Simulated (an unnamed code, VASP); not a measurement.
# Ag3Sb (Dyscrasite): VASP beside the unnamed code, part 2 of 2

Aim: how closely do two programs agree when they are given the same cell, functional and k mesh?

VASP 6.6.1 and the unnamed code.

So far: The starting structure; VASP: relaxation of cell and atoms, PBEsol.

### Step 3. The unnamed code: relaxation of cell and atoms, PBEsol

Level of this step: the unnamed code beside VASP: Kohn-Sham DFT, plane waves, PBEsol (unnamed code).

The unnamed code runs on its default PAW (the set named soft_2) files.

The same cell, functional, mesh and smearing now go to the unnamed code, which takes its cutoff from its data sets.

The input, input.yaml:

```yaml
crystal:
  lattice:
    - [3.008, 0.0, 0.0]
    - [0.0, 4.828, 0.0]
    - [0.0, 0.0, 5.214]
  atoms:
    - { symbol: Ag, position: [0.5, 0.0, 0.5] }
    - { symbol: Ag, position: [0.0, 0.5, 0.64808] }
    - { symbol: Ag, position: [0.5, 0.5, 0.16016] }
    - { symbol: Sb, position: [0.0, 0.0, 0.97512] }
hamiltonian:
  xc: pbesol
  pseudopotentials: { kind: paw }
kpoints:
  mp_grid: { grid: [6, 4, 4] }
scf:
  occupations: { method: fermi_dirac, width: 0.05 }
relax:
  f_tol: 0.01
  max_steps: 60
  cell: { stress_tol: 0.05 }
output:
  forces: true
  stress: true
  write_density: true
  write_potential: true
  elf: true
  volumetric_format: npy
```

Command:

```bash
$ dft run input.yaml --threads 4 --pin off --max-ram 9216MiB --backend cpu --events-out ev --progress --plain --runs-dir out
```

Numbers of over 12 decimals in the logs are rounded to 6 here.

Output:

```text
Engine: dft, x86_64-unknown-linux-gnu
Pseudopotentials: kind: paw
Pseudopotential: Ag, paw, valence charge 19, recommended cutoff 420 eV (normal), Ag.paw
Pseudopotential: Sb, paw, valence charge 15, recommended cutoff 420 eV (normal), Sb.paw
Functional definition: PBEsol
  exchange = pbesol_x
  correlation = pbesol_c
Crystal: 4 atoms, lattice volume = 75.721 Å³
Basis set: ecut = 420 eV, 1447 PW (Γ), exchange–correlation on 48×72×72 points (8 copies of the dense FFT grid, shifted against one another)
Bands: 44, of which v1, the nominal top of the filled ones, is band 36 counted from 1 (35 counted from 0)
Symmetry: 4 space group operations
Space group: Pmm2 (ITA 25), of the structure as read, at distance tolerance 4.2e-5 Å
k-points: 36 of 96 (time reversal used)
Non-local potential: Ag, projectors of the file, l = 0: 3, l = 1: 2, l = 2: 2, l = 3: 1
Non-local potential: Sb, projectors of the file, l = 0: 2, l = 1: 2, l = 2: 2, l = 3: 2
PAW form: soft (Blöchl's): semilocal exchange-correlation on the pseudo side does not see the compensation charge
PAW frozen core: Ag, regenerated for the run's functional, and the local potential with it (the file was generated under x = pbe(κ = 0.804, μ = 0.219515), c = pbe(β = 0.066725))
PAW frozen core: Sb, regenerated for the run's functional, and the local potential with it (the file was generated under x = pbe(κ = 0.804, μ = 0.219515), c = pbe(β = 0.066725))
PAW one-centre angular grid: Ag, 590 points (default); XC on 64 Gauss nodes
PAW one-centre angular grid: Sb, 590 points (default); XC on 64 Gauss nodes
Initial density: superposition of atomic densities (neutral atoms: chi_scale 0, normalization atom), corrected by the library's trained network
Initial wavefunctions: pseudopotential atomic-orbital guess
Functional: x = pbesol(κ = 0.804, μ = 0.123457), c = pbesol(β = 0.046)
SCF iter   1: F=—  HF=-28974.524532 eV  |F-HF|=—  |Δ(HF+E_count)|=         —  Δρ=7.79e-3  dr2=4.35e-2  ethr=1.77e-3  ⟨swp⟩=6.7  Hψ=6237  notcnv=0  defer=6
preconditioner: auto → Kerker (q_TF=auto, 2.705 Å⁻¹)  [metal: Δε(μ)=0.026 eV  Ē_g=15.183 eV  σ=0.050 eV  W_gap=0.13  n_scr=22 (ndim 8)  ℏωp=29.6 eV  f_vac=0.000  D(μ)=1.94/eV (n_scr^D=10)]
SCF iter   2: F=—  HF=-28974.513133 eV  |F-HF|=—  |Δ(HF+E_count)|=   1.14e-2  Δρ=2.56e-3  dr2=6.66e-3  ethr=6.04e-5  ⟨swp⟩=2.1  Hψ=2706  notcnv=0  defer=74
SCF iter   3: F=—  HF=-28974.511691 eV  |F-HF|=—  |Δ(HF+E_count)|=   1.44e-3  Δρ=1.15e-3  dr2=2.01e-3  ethr=9.25e-6  ⟨swp⟩=1.6  Hψ=1960  notcnv=0  defer=74
SCF iter   4: F=—  HF=-28974.511147 eV  |F-HF|=—  |Δ(HF+E_count)|=   5.44e-4  Δρ=2.47e-4  dr2=1.37e-4  ethr=2.79e-6  ⟨swp⟩=2.0  Hψ=2111  notcnv=0  defer=74
SCF iter   5: F=—  HF=-28974.511103 eV  |F-HF|=—  |Δ(HF+E_count)|=   4.48e-5  Δρ=9.67e-5  dr2=8.52e-6  ethr=1.90e-7  ⟨swp⟩=2.1  Hψ=2191  notcnv=0  defer=74
SCF iter   6: F=—  HF=-28974.511090 eV  |F-HF|=—  |Δ(HF+E_count)|=   1.28e-5  Δρ=3.91e-5  dr2=1.08e-6  ethr=1.18e-8  ⟨swp⟩=2.0  Hψ=2598  notcnv=0  defer=74
SCF iter   7: F=—  HF=-28974.511090 eV  |F-HF|=—  |Δ(HF+E_count)|=   2.32e-7  Δρ=1.63e-5  dr2=3.09e-7  ethr=1.50e-9  ⟨swp⟩=2.0  Hψ=2681  notcnv=0  defer=74
SCF iter   8: F=-28974.511090 eV  HF=-28974.511090 eV  |F-HF|=1.80e-8  |Δ(HF+E_count)|=   6.69e-8  Δρ=5.02e-6  dr2=2.73e-8  ethr=1.39e-10  ⟨swp⟩=7.9  Hψ=8587  notcnv=0
SCF 1 converged in 8 iterations: F = -28974.511090 eV  dr2 = 2.73e-8
  greatest PAW one-centre occupation: 1.001 electrons in one spin orbital (limit 2), on the Ag atom at site 1 (counted from 0), in its partial waves of l = 0
relax step   1: F+E_penalty+E_count = -28974.51108952 eV  Δ(F+E_penalty+E_count) = +0.000e0 eV  max|allowed force component| = 3.276e-1 eV/Å  Δτ_max = 0.0000 Å  P = -0.065 GPa  Ω = 75.721 Å³  (8 SCF iters, dr2 threshold 1.00e-7 eV, accepted)
[...]
relax step   2: F+E_penalty+E_count = -28974.53932269 eV  Δ(F+E_penalty+E_count) = -2.823e-2 eV  max|allowed force component| = 1.710e-1 eV/Å  Δτ_max = 0.0683 Å  P = +0.211 GPa  Ω = 75.305 Å³  energy of the carried Pulay correction = +1.170e-4 eV  (6 SCF iters, dr2 threshold 4.00e-7 eV, accepted)
[...]
relax step   3: F+E_penalty+E_count = -28974.54433222 eV  Δ(F+E_penalty+E_count) = -5.010e-3 eV  max|allowed force component| = 1.195e-2 eV/Å  Δτ_max = 0.0216 Å  P = -0.341 GPa  Ω = 75.661 Å³  energy of the carried Pulay correction = +1.679e-5 eV  (5 SCF iters, dr2 threshold 4.00e-7 eV, accepted)
[...]
relax step   4: F+E_penalty+E_count = -28974.54481570 eV  Δ(F+E_penalty+E_count) = -4.835e-4 eV  max|allowed force component| = 1.278e-2 eV/Å  Δτ_max = 0.0039 Å  P = +0.133 GPa  Ω = 75.266 Å³  energy of the carried Pulay correction = +1.280e-4 eV  (5 SCF iters, dr2 threshold 4.00e-7 eV, accepted)
[...]
relax step   5: F+E_penalty+E_count = -28974.54486360 eV  Δ(F+E_penalty+E_count) = -4.790e-5 eV  max|allowed force component| = 2.414e-3 eV/Å  Δτ_max = 0.0018 Å  P = +0.007 GPa  Ω = 75.365 Å³  energy of the carried Pulay correction = +1.001e-4 eV  (4 SCF iters, dr2 threshold 6.40e-8 eV, accepted)
[...]
relax step   6: F+E_penalty+E_count = -28974.54470481 eV  Δ(F+E_penalty+E_count) = +1.588e-4 eV  max|allowed force component| = 2.451e-3 eV/Å  Δτ_max = 0.0000 Å  P = +0.006 GPa  Ω = 75.365 Å³  stress off target by 2.52e-2 GPa  SCF on the basis re-selected at this cell (its energy is not comparable with the rows above)  (6 SCF iters)
basis re-selected at this cell: Δ(F+E_penalty+E_count) = +1.588e-4 eV, ΔP = -0.002 GPa vs the last step (what re-selecting the basis moved, of the pressure what is left beyond the Pulay correction that the steps carried, after the strain that the cell walked since its last selection, with what the two solves' SCF thresholds leave and, on support functions, any second-order correction that the steps lacked; it is no measure of the basis error at this ecutwfc). The dense FFT grid was sized anew with the basis: this SCF ran on 24×32×36 points, the steps before it on 24×36×36, so part of this shift can come from that change (see relax.cell in the input reference). [rest of the remark cut]
SCF converged after 6 iterations
Free energy (F): -28974.544705 eV
Harris-Foulkes:  -28974.544705 eV  (|F-HF|=7.28e-12)
Internal energy: -28974.529809 eV  (E = F + TS)
E sigma→0 (E₀):  -28974.537257 eV
Entropy (-TS):   -0.014896 eV (-3.724 meV/atom)
Fermi energy:    16.070890 eV
--- Per-component energies (eV) ---
  E_band       = -865.441974
  E_kinetic    = 1790.339318
  E_local      = -8331.579198  (includes V_loc(G=0)·N_el)
  E_nonlocal   = 612.617615
  E_hartree    = 3795.958796
  E_xc         = -689.099870
  E_vxc        = -800.440655  (∫ρ·V_xc dr)
  E_paw        = -16003.827431  (= ΣΔE_a)
  E_vpaw       = -1728.297391  (= ΣTr[D̂ρ^β])
  E_aug_tail   = 0.000884  (compensation charges beyond the density's cutoff)
  E_ewald      = -10150.239998
  E_core_change = 1.300074  (= ΣΔE_core)
  E_smearing   = -0.014896  (= −TS)
  E_closure    = -0.000000  (closes the sum)
  Σ components = -28974.544705   (vs F -28974.544705, Δ=0.00e0)
--- Forces (eV/Å), atoms counted from 1 ---
  atom   1  Ag     0.00000000     0.00000000    -0.00084100
  atom   2  Ag     0.00000000     0.00000000     0.00064867
  atom   3  Ag     0.00000000     0.00000000    -0.00225925
  atom   4  Sb     0.00000000     0.00000000     0.00245134
  max |Σ_I F_I| component: 2.44e-7 eV/Å
--- Stress (GPa, compression-positive) ---
        0.005405       0.000000       0.000000
        0.000000       0.025216       0.000000
        0.000000       0.000000      -0.013529
  P = ⅓ Tr σ = 0.0057 GPa (0.057 kbar)
--- Band table (eV; the first three rows and the last of 36) ---
  k-point 0: bands = [... 32 lower, 12.8424, 13.0562, 13.3260, 14.1632, 16.5031, 19.9061, 20.3561, 20.5176, ... 4 higher]
  k-point 1: bands = [... 32 lower, 12.5804, 12.8181, 14.0558, 15.5607, 17.1135, 18.7375, 19.6091, 20.2908, ... 4 higher]
  k-point 2: bands = [... 32 lower, 12.1526, 12.8267, 15.1604, 15.5392, 17.2754, 18.1719, 20.7477, 21.2303, ... 4 higher]
  k-point 35: bands = [... 32 lower, 12.8021, 12.8105, 14.1005, 14.2094, 16.0009, 17.6601, 17.8387, 18.6301, ... 4 higher]
--- Relaxed structure (5 steps of the walk, 5 accepted, 1 SCFs on fresh bases) ---
  F+E_penalty+E_count = -28974.54470481 eV   max|allowed force component| = 2.451e-3 eV/Å   (the final SCF, on the basis selected at the relaxed cell)
  cell:  # Å, volume = 75.3649 Å³
    - [3.085092, 0.0, 0.0]
    - [0.0, 4.768747, 0.0]
    - [0.0, 0.0, 5.122672]
  atoms:
    - { symbol: Ag, position: [0.500000, 0.0, 0.492784] }
    - { symbol: Ag, position: [0.0, 0.500000, 0.642523] }
    - { symbol: Ag, position: [0.500000, 0.500000, 0.163491] }
    - { symbol: Sb, position: [0.0, 0.0, 0.984563] }
```

Wall time 11 s (4 threads of AMD EPYC 9R14 (Zen 4), shared host); peak memory 0.57 GiB.

### Step 4. Side by side

Known differences besides the PAW data sets themselves: both relaxations stop at a tolerance, which leaves soft axes loose, and VASP keeps its plane-wave basis; the data sets hold 72 valence electrons in the unnamed code (default PAW (the set named soft_2) files) and 38 in VASP; the cutoff is 420 eV in the unnamed code and 520 eV in VASP; the unnamed code makes its cores anew for this functional, VASP keeps those of its PBE data sets; VASP leaves aspherical gradient terms in its spheres out (LASPH is not set), the unnamed code keeps them; the unnamed code adds a Pulay correction to the stress that steers its cell, VASP none. Total energies have different zeros and are not compared.

Compared:

```tsv
quantity	unnamed code	VASP	difference
volume (Å³)	75.36	75.23	+0.18 %
edge a after relaxation, in the typed setting (Å)	3.085	3.085	+0.00 %
edge b after relaxation, in the typed setting (Å)	4.769	4.769	-0.01 %
edge c after relaxation, in the typed setting (Å)	5.123	5.113	+0.19 %
```

The walks stopped with 0.01 GPa left in the unnamed code and 0.04 GPa in VASP; each walk ends within a tolerance, so the volume difference is uncertain by about these residues over the bulk modulus, most in soft cells.

### Step 5. What came out

| Property | Result |
| --- | --- |
| difference in edge c after relaxation, in the typed setting (relaxation of cell and atoms, PBEsol) | 0.19 % |

**Reading.** The difference in edge c after relaxation, in the typed setting is 0.19 % (relaxation of cell and atoms, PBEsol), within the 1.2 % picked in this series as the mark of a large difference, as far as the stopping tolerances let one tell. Differences of this kind measure data sets and numerical settings, not the functional's error against experiment.

[Lines on the potential files, build, host, timing and source positions are cut from VASP's logs without a mark.]

[Logs are printed without paths, hosts, clocks, repeated set-up lines and the standing remarks that a program may print on its own settings, such as how far it seeks lower states.]

[Hosts, paths, dates, database ids (printed as entryN), source tags and the programs' standing remarks are cut or masked in the printed files.]
